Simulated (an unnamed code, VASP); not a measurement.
# SnO2 (P4_2/mnm) in two plane-wave programs, part 2 of 2

Wanted: the spread between two codes on one cell, functional and k mesh. The cell is taken from a series of runs on this material, whose earlier steps may have relaxed, scaled, displaced or heated it; both programs get it as it stands.

VASP 6.6.1 and the unnamed code.

So far: The starting structure; VASP: single point, PBE0.

## 3. The unnamed code: single point, PBE0

Level of this step: the unnamed code beside VASP: Kohn-Sham DFT, plane waves, PBE0 (unnamed code).

The unnamed code runs on its default PAW (the set named soft_2) files.

The same cell, functional and mesh now go to the unnamed code.

File input.yaml:

```yaml
crystal:
  lattice:
    - [0.0, 4.76840094, 3.212428215]
    - [4.76840094, 0.0, 3.212428215]
    - [4.76840094, 4.76840094, 0.0]
  atoms:
    - { symbol: Sn, position: [0.25, 0.25, 0.25] }
    - { symbol: Sn, position: [0.75, 0.75, 0.75] }
    - { symbol: Sn, position: [-3.789537925914e-21, 3.789537925914e-21, 3.789537925914e-21] }
    - { symbol: Sn, position: [0.5, 0.5, 0.5] }
    - { symbol: O, position: [0.05662215183607, 0.4433778481639, 0.75] }
    - { symbol: O, position: [0.5566221518361, 0.9433778481639, 0.25] }
    - { symbol: O, position: [0.4433778481639, 0.05662215183607, 0.75] }
    - { symbol: O, position: [0.9433778481639, 0.5566221518361, 0.25] }
    - { symbol: O, position: [0.0, 0.0, 0.3066221518361] }
    - { symbol: O, position: [0.5, 0.5, 0.8066221518361] }
    - { symbol: O, position: [0.0, 0.0, 0.6933778481639] }
    - { symbol: O, position: [0.5, 0.5, 0.1933778481639] }
basis:
  ecutwfc: 420.0
  ecutrho_ratio: 4
  xc_grid: 2
  fft_grid_basis: typed
  precision: f64
kpoints:
  mp_grid: { grid: [2, 2, 2] }
  band_path: { path: [VBM, CBM], npoints: 1 }
hamiltonian:
  xc: pbe0
  pseudopotentials: { kind: paw }
scf:
  max_iter: 60
  occupations: { method: fixed }
output:
  forces: true
checkpoint:
  write: "../host.hyb.run"
  compress: false
  write_wavefunctions: true
  write_every: 100000
```

On the command line:

```
$ dft run input.yaml --threads 32 --pin off --max-ram 131891MiB --backend cuda --events-out ev --progress --plain --runs-dir out
```

Numbers of over 12 decimals in the logs are rounded to 6 here.

What it wrote:

```text
Engine: dft, aarch64-unknown-linux-gnu
Pseudopotentials: kind: paw
Pseudopotential: Sn, paw, valence charge 14, recommended cutoff 420 eV (normal), Sn.paw
Pseudopotential: O, paw, valence charge 6, recommended cutoff 420 eV (normal), O.paw
Functional definition: PBE0
  parameter a = 0.25
  parameter kappa = 0.804
  parameter beta = 0.066725
  exchange = (1 - a)*pbe_x(kappa = kappa, mu = beta*pi^2/3) + a*exact_x
  correlation = pbe_c(beta = beta)
davidson cushion auto → on  (no smearing: the cushion is to keep the highest requested band from converging to the state above it; pin scf.eigensolver.cushion to override)
device memory: the entry about to start is reckoned to put 4.5 GiB on a device that reports 183.5 GiB free
GPU FFT provider: cuFFT
GPU libraries: cuBLAS 13.8.1, cuFFT 12.4.0, cuSOLVER 12.3.2
Crystal: 12 atoms, lattice volume = 146.086 Å³
Basis set: ecut = 420 eV, 2899 PW (Γ), exchange–correlation on 80×80×96 points (8 copies of the dense FFT grid, shifted against one another)
Bands: 64, of which v1, the nominal top of the filled ones, is band 52 counted from 1 (51 counted from 0)
Symmetry: 32 space group operations
Space group: P42/mnm (ITA 136), of the structure as read, at distance tolerance 5.3e-5 Å
k-points: 4 of 8
Non-local potential: Sn, projectors of the file, l = 0: 2, l = 1: 2, l = 2: 2, l = 3: 2
Non-local potential: O, projectors of the file, l = 0: 2, l = 1: 2, l = 2: 1
PAW form: soft (Blöchl's): semilocal exchange-correlation on the pseudo side does not see the compensation charge
PAW frozen core: Sn, regenerated for the run's functional, and the local potential with it (the file was generated under x = pbe(κ = 0.804, μ = 0.219515), c = pbe(β = 0.066725))
PAW frozen core: O, regenerated for the run's functional, and the local potential with it (the file was generated under x = pbe(κ = 0.804, μ = 0.219515), c = pbe(β = 0.066725))
PAW one-centre angular grid: Sn, 590 points (default); XC on 64 Gauss nodes
PAW one-centre angular grid: O, 110 points (default); XC on 64 Gauss nodes
Initial density: superposition of atomic densities (neutral atoms: chi_scale 0, normalization atom), corrected by the library's trained network
Initial wavefunctions: pseudopotential atomic-orbital guess
GPU buffer pool allocated for 76800 grid points (all kernels)
GPU transforms: local potential and band sums: pruned to the plane-wave sphere, on 40×40×45
Functional: x = pbe(κ = 0.804, μ = 0.219515), c = pbe(β = 0.066725), warm-up for x = 0.75 pbe(κ = 0.804, μ = 0.219515) + 0.25 exact, c = pbe(β = 0.066725)
SCF iter   1: F=—  HF=-28635.723614 eV  |Δ(HF+E_count)|=         —  Δρ=1.50e-3  dr2=1.47e-3  Hψ=1191
preconditioner: auto → none  [insulator: Δε(μ)=1.023 eV  Ē_g=19.587 eV  n_scr=42 (ndim 8)  ℏωp=31.3 eV  f_vac=0.030]
SCF iter   2: F=—  HF=-28635.732134 eV  |Δ(HF+E_count)|=   8.52e-3  Δρ=9.15e-4  dr2=6.23e-4  Hψ=1249
iter 3 solved again at ethr=5.85e-8 eV; its pass at ethr=5.99e-7 eV (dr2=6.08e-5 eV) is discarded
SCF iter   3: F=-28635.732539 eV  HF=-28635.732303 eV  |Δ(HF+E_count)|=   1.69e-4  Δρ=3.72e-4  dr2=6.20e-5  Hψ=1240
SCF 1 stopped early in 3 iterations: F = -28635.732539 eV  dr2 = 6.20e-5
  greatest PAW one-centre occupation: 0.996 electrons in one spin orbital (limit 2), on the Sn atom at site 1 (counted from 0), in its partial waves of l = 2
device memory: the entry about to start is reckoned to put 5.0 GiB (of the 5.1 GiB reckoned in all, the device holds 0.1 GiB already) on a device that reports 183.5 GiB free
GPU FFT provider: cuFFT
GPU libraries: cuBLAS 13.8.1, cuFFT 12.4.0, cuSOLVER 12.3.2
Initial density: handed on by an earlier stage of this run
Initial wavefunctions: those handed on with the density
GPU buffer pool allocated for 76800 grid points (all kernels)
GPU transforms: local potential and band sums: pruned to the plane-wave sphere, on 40×40×45
Functional: x = 0.75 pbe(κ = 0.804, μ = 0.219515) + 0.25 exact, c = pbe(β = 0.066725)
Exchange kernel: α = 0.2500, full range, Wigner–Seitz truncation, v(0) = 3846.9174 eV·Å³, q-mesh 2×2×2, nearest image of the exchange supercell L = 11.50 Å, pair-density grid 24×24×24, without the augmentation charges, whose exchange is taken in its separable form by FFT convolution over the k-point mesh (sized by the pseudopotential files, 32×32×32 at the most), smooth part of the exact exchange by density-matrix co
Frozen-core exchange: fock
SCF iter   1: F=—  HF=-28648.700351 eV  |Δ(HF+E_count)|=         —  Δρ=9.91e-3  dr2=9.73e-2  Hψ=1502
preconditioner: auto → none  [insulator: Δε(μ)=3.530 eV  Ē_g=23.061 eV  n_scr=42 (ndim 8)  ℏωp=31.3 eV  f_vac=0.031]
SCF iter   2: F=—  HF=-28648.673544 eV  |Δ(HF+E_count)|=   2.68e-2  Δρ=5.41e-3  dr2=2.26e-2  Hψ=1048
SCF iter   3: F=—  HF=-28648.727484 eV  |Δ(HF+E_count)|=   5.39e-2  Δρ=2.88e-3  dr2=1.16e-2  Hψ=1046
SCF iter   4: F=—  HF=-28648.723976 eV  |Δ(HF+E_count)|=   3.51e-3  Δρ=1.32e-4  dr2=2.58e-4  Hψ=900
SCF iter   5: F=—  HF=-28648.725249 eV  |Δ(HF+E_count)|=   1.27e-3  Δρ=3.67e-4  dr2=1.87e-4  Hψ=1086
SCF iter   6: F=-28648.725188 eV  HF=-28648.725196 eV  |Δ(HF+E_count)|=   5.35e-5  Δρ=8.62e-5  dr2=1.37e-5  Hψ=928
SCF 2 stopped early in 6 iterations: F = -28648.725188 eV  dr2 = 1.37e-5
  Residual-converged pass: ⟨swp⟩=3.0  Hψ=655  notcnv=0  max |occ|·‖R‖ = 6.3e-6 eV (tolerance 6.7e-6 eV)  dr2=1.37e-5  dr2_onsite=3.81e-7  max |Δocc| = 0.0e0
  greatest PAW one-centre occupation: 0.996 electrons in one spin orbital (limit 2), on the Sn atom at site 3 (counted from 0), in its partial waves of l = 2
hybrid outer 1: dexx = +6.589e-2 eV, tail = 2.72e-4 eV
GPU FFT provider: cuFFT
GPU libraries: cuBLAS 13.8.1, cuFFT 12.4.0, cuSOLVER 12.3.2
GPU buffer pool allocated for 76800 grid points (all kernels)
GPU transforms: local potential and band sums: pruned to the plane-wave sphere, on 40×40×45
Exchange kernel: α = 0.2500, full range, Wigner–Seitz truncation, v(0) = 3846.9174 eV·Å³, q-mesh 2×2×2, nearest image of the exchange supercell L = 11.50 Å, pair-density grid 24×24×24, without the augmentation charges, whose exchange is taken in its separable form by FFT convolution over the k-point mesh (sized by the pseudopotential files, 32×32×32 at the most), smooth part of the exact exchange by density-matrix co
Frozen-core exchange: fock
SCF iter   1: F=—  HF=-28648.724145 eV  |Δ(HF+E_count)|=         —  Δρ=2.78e-5  dr2=8.87e-7  Hψ=613
preconditioner: auto → none  [insulator: Δε(μ)=3.521 eV  Ē_g=23.098 eV  n_scr=42 (ndim 8)  ℏωp=31.3 eV  f_vac=0.036]
SCF iter   2: F=—  HF=-28648.724153 eV  |Δ(HF+E_count)|=   8.79e-6  Δρ=3.76e-5  dr2=1.21e-6  Hψ=1221
SCF iter   3: F=—  HF=-28648.724153 eV  |Δ(HF+E_count)|=   3.36e-7  Δρ=7.98e-6  dr2=7.52e-8  Hψ=843
SCF iter   4: F=—  HF=-28648.724153 eV  |Δ(HF+E_count)|=   2.66e-7  Δρ=4.40e-6  dr2=1.49e-8  Hψ=945
SCF iter   5: F=-28648.724153 eV  HF=-28648.724153 eV  |Δ(HF+E_count)|=   2.42e-9  Δρ=6.87e-7  dr2=5.73e-10  Hψ=601
SCF 3 converged in 5 iterations: F = -28648.724153 eV  dr2 = 5.73e-10
  Residual-converged pass: ⟨swp⟩=3.0  Hψ=594  notcnv=0  max |occ|·‖R‖ = 1.0e-6 eV (tolerance 1.0e-6 eV)  dr2=5.63e-10  dr2_onsite=7.24e-11  max |Δocc| = 0.0e0
hybrid outer 2: dexx = +3.633e-6 eV, tail = 6.47e-8 eV, Δε = 4.15e-3 eV (about 9.81e-5 eV left of the loop's levels), ΔF = 1.90e-4 eV/Å (tail 6.30e-5)
device memory: the entry about to start is reckoned to put 1.8 GiB on a device that reports 183.5 GiB free
NSCF: frozen V_eff on 30 k-points, pencils in batches of 32, up to order 284
device memory: the entry about to start is reckoned to put 1.8 GiB on a device that reports 183.5 GiB free
NSCF: frozen V_eff on 30 k-points, pencils in batches of 32, up to order 284
device memory: the entry about to start is reckoned to put 1.3 GiB on a device that reports 183.5 GiB free
NSCF: frozen V_eff on 5 k-points
device memory: the entry about to start is reckoned to put 1.3 GiB on a device that reports 183.5 GiB free
NSCF: frozen V_eff on 3 k-points
device memory: the entry about to start is reckoned to put 1.3 GiB on a device that reports 183.5 GiB free
NSCF: frozen V_eff on 3 k-points
device memory: the entry about to start is reckoned to put 1.3 GiB on a device that reports 183.5 GiB free
NSCF: frozen V_eff on 3 k-points
device memory: the entry about to start is reckoned to put 1.3 GiB on a device that reports 183.5 GiB free
NSCF: frozen V_eff on 3 k-points
device memory: the entry about to start is reckoned to put 1.3 GiB on a device that reports 183.5 GiB free
NSCF: frozen V_eff on 3 k-points
device memory: the entry about to start is reckoned to put 1.3 GiB on a device that reports 183.5 GiB free
NSCF: frozen V_eff on 2 k-points
hybrid SCF converged: 2 outer / 11 inner (+3 warm-up), last move |dexx| = 3.63e-6 eV, tail = 6.47e-8 eV
Stability not checked: this state was not tested for a lower state beside it, because the functional holds exact exchange (a hybrid, or Hartree-Fock), whose exchange loop this test does not read (fock_operator; see scf.lower_state_search)
Free energy (F): -28648.724153 eV
Frozen-core exchange: fock
Harris-Foulkes:  -28648.724153 eV  (|F-HF|=3.64e-12)
Internal energy: -28648.724153 eV  (E = F + TS)
E sigma→0 (E₀):  -28648.724153 eV
Fermi energy:    7.484715 eV
--- Per-component energies (eV) ---
  E_band       = -513.364191
  E_kinetic    = 2168.739650
  E_local      = -5790.355900  (includes V_loc(G=0)·N_el)
  E_nonlocal   = 257.692692
  E_hartree    = 3011.832570
  E_xc         = -1615.522500
  E_vxc        = -867.185981  (∫ρ·V_xc dr)
  E_exx        = -347.416908  (= α·E_x^exact, valence–valence)
  E_paw        = -18024.016278  (= ΣΔE_a)
  E_vpaw       = -1611.103665  (= ΣTr[D̂ρ^β])
  E_aug_tail   = 0.019817  (compensation charges beyond the density's cutoff)
  E_ewald      = -8310.584116
  E_core_change = 0.886824  (= ΣΔE_core)
  E_smearing   = -0.000000  (= −TS)
  E_closure    = -0.000004  (closes the sum)
  Σ components = -28648.724153   (vs F -28648.724153, Δ=-3.64e-12)
--- Forces (eV/Å), atoms counted from 1 ---
  atom   1  Sn     0.00000000    -0.00000000     0.00000000
  atom   2  Sn     0.00000000    -0.00000000     0.00000000
  atom   3  Sn     0.00000000     0.00000000     0.00000000
  atom   4  Sn     0.00000000     0.00000000     0.00000000
  atom   5  O     -0.01570864     0.01570864     0.00000000
  atom   6  O     -0.01570864     0.01570864     0.00000000
  [... 6 more lines of this table ...]
  max |Σ_I F_I| component: 1.39e-17 eV/Å
--- Band table (eV) ---
  k-point 0: bands = ["-15.0257", "-14.7677", "-14.7677", "-14.2683", "-14.2683", "-14.1707", "-13.9097", "-13.9097", "-13.8684", "-13.8137", "-13.7402", "-13.7177", "-13.7177", "-13.6712", "-13.6712"
  k-point 1: bands = ["-14.7283", "-14.7283", "-14.4646", "-14.4646", "-14.3991", "-14.3991", "-14.0168", "-14.0168", "-13.7708", "-13.7708", "-13.7529", "-13.7529", "-13.7019", "-13.7019", "-13.6748"
  k-point 2: bands = ["-14.9522", "-14.9522", "-14.6473", "-14.6473", "-13.9248", "-13.9248", "-13.9031", "-13.9031", "-13.8748", "-13.8748", "-13.7224", "-13.7224", "-13.6940", "-13.6940", "-13.6686"
  k-point 3: bands = ["-14.7534", "-14.7534", "-14.7480", "-14.7480", "-14.2516", "-14.2516", "-13.9119", "-13.9119", "-13.8480", "-13.8480", "-13.7151", "-13.7151", "-13.6897", "-13.6897", "-13.6774"
  guard bands above this table: 6 of the run's 64 bands. The solve was not asked for them (output.publish_guard_bands: true or output.eigenvalues: true publishes all)
```

Run time: 16 s. Hardware: 1 × NVIDIA GB200 with 32 threads of Arm Neoverse V2, shared host; peak memory 1.6 GiB.

## 4. Side by side

Known differences besides the potentials themselves: exact exchange at q = 0 is treated differently, which shows on coarse meshes; VASP keeps PBE cores, the unnamed code makes them for the functional; fixed occupations in the unnamed code, narrow Gaussian smearing in VASP; the cutoff is 420 eV in the unnamed code and 520 eV in VASP; VASP takes a coarser grid for exact exchange (PRECFOCK = Fast). Total energies have different zeros and are not compared.

Both answers:

| quantity | unnamed code | VASP | difference |
| --- | --- | --- | --- |
| gap on the k mesh (eV) | 3.521 | 3.568 | -0.047 |

The largest component of a force difference here is 16 meV/Å. A gap on the mesh is an upper bound, since the band edges may lie between its points.

## 5. What came out

| Property | Result |
| --- | --- |
| difference in gap on the k mesh (single point, PBE0) | -0.047 eV |
| r.m.s. force difference (single point, PBE0) | 10 meV/Å |

**Reading.** The r.m.s. force difference is 10 meV/Å (single point, PBE0), within the 12 meV/Å picked in this series as the mark of a large difference. How closely two codes agree says nothing of how well the functional describes the real material.

[Lines on the potential files, build, host, timing and source positions are cut from VASP's logs without a mark.]

[Logs are printed without paths, hosts, clocks, repeated set-up lines and the standing remarks that a program may print on its own settings, such as how far it seeks lower states.]

[Hosts, paths, dates, database ids (printed as entryN), source tags and the programs' standing remarks are cut or masked in the printed files.]

[VASP runs that did not converge can be left out without a line of their own.]
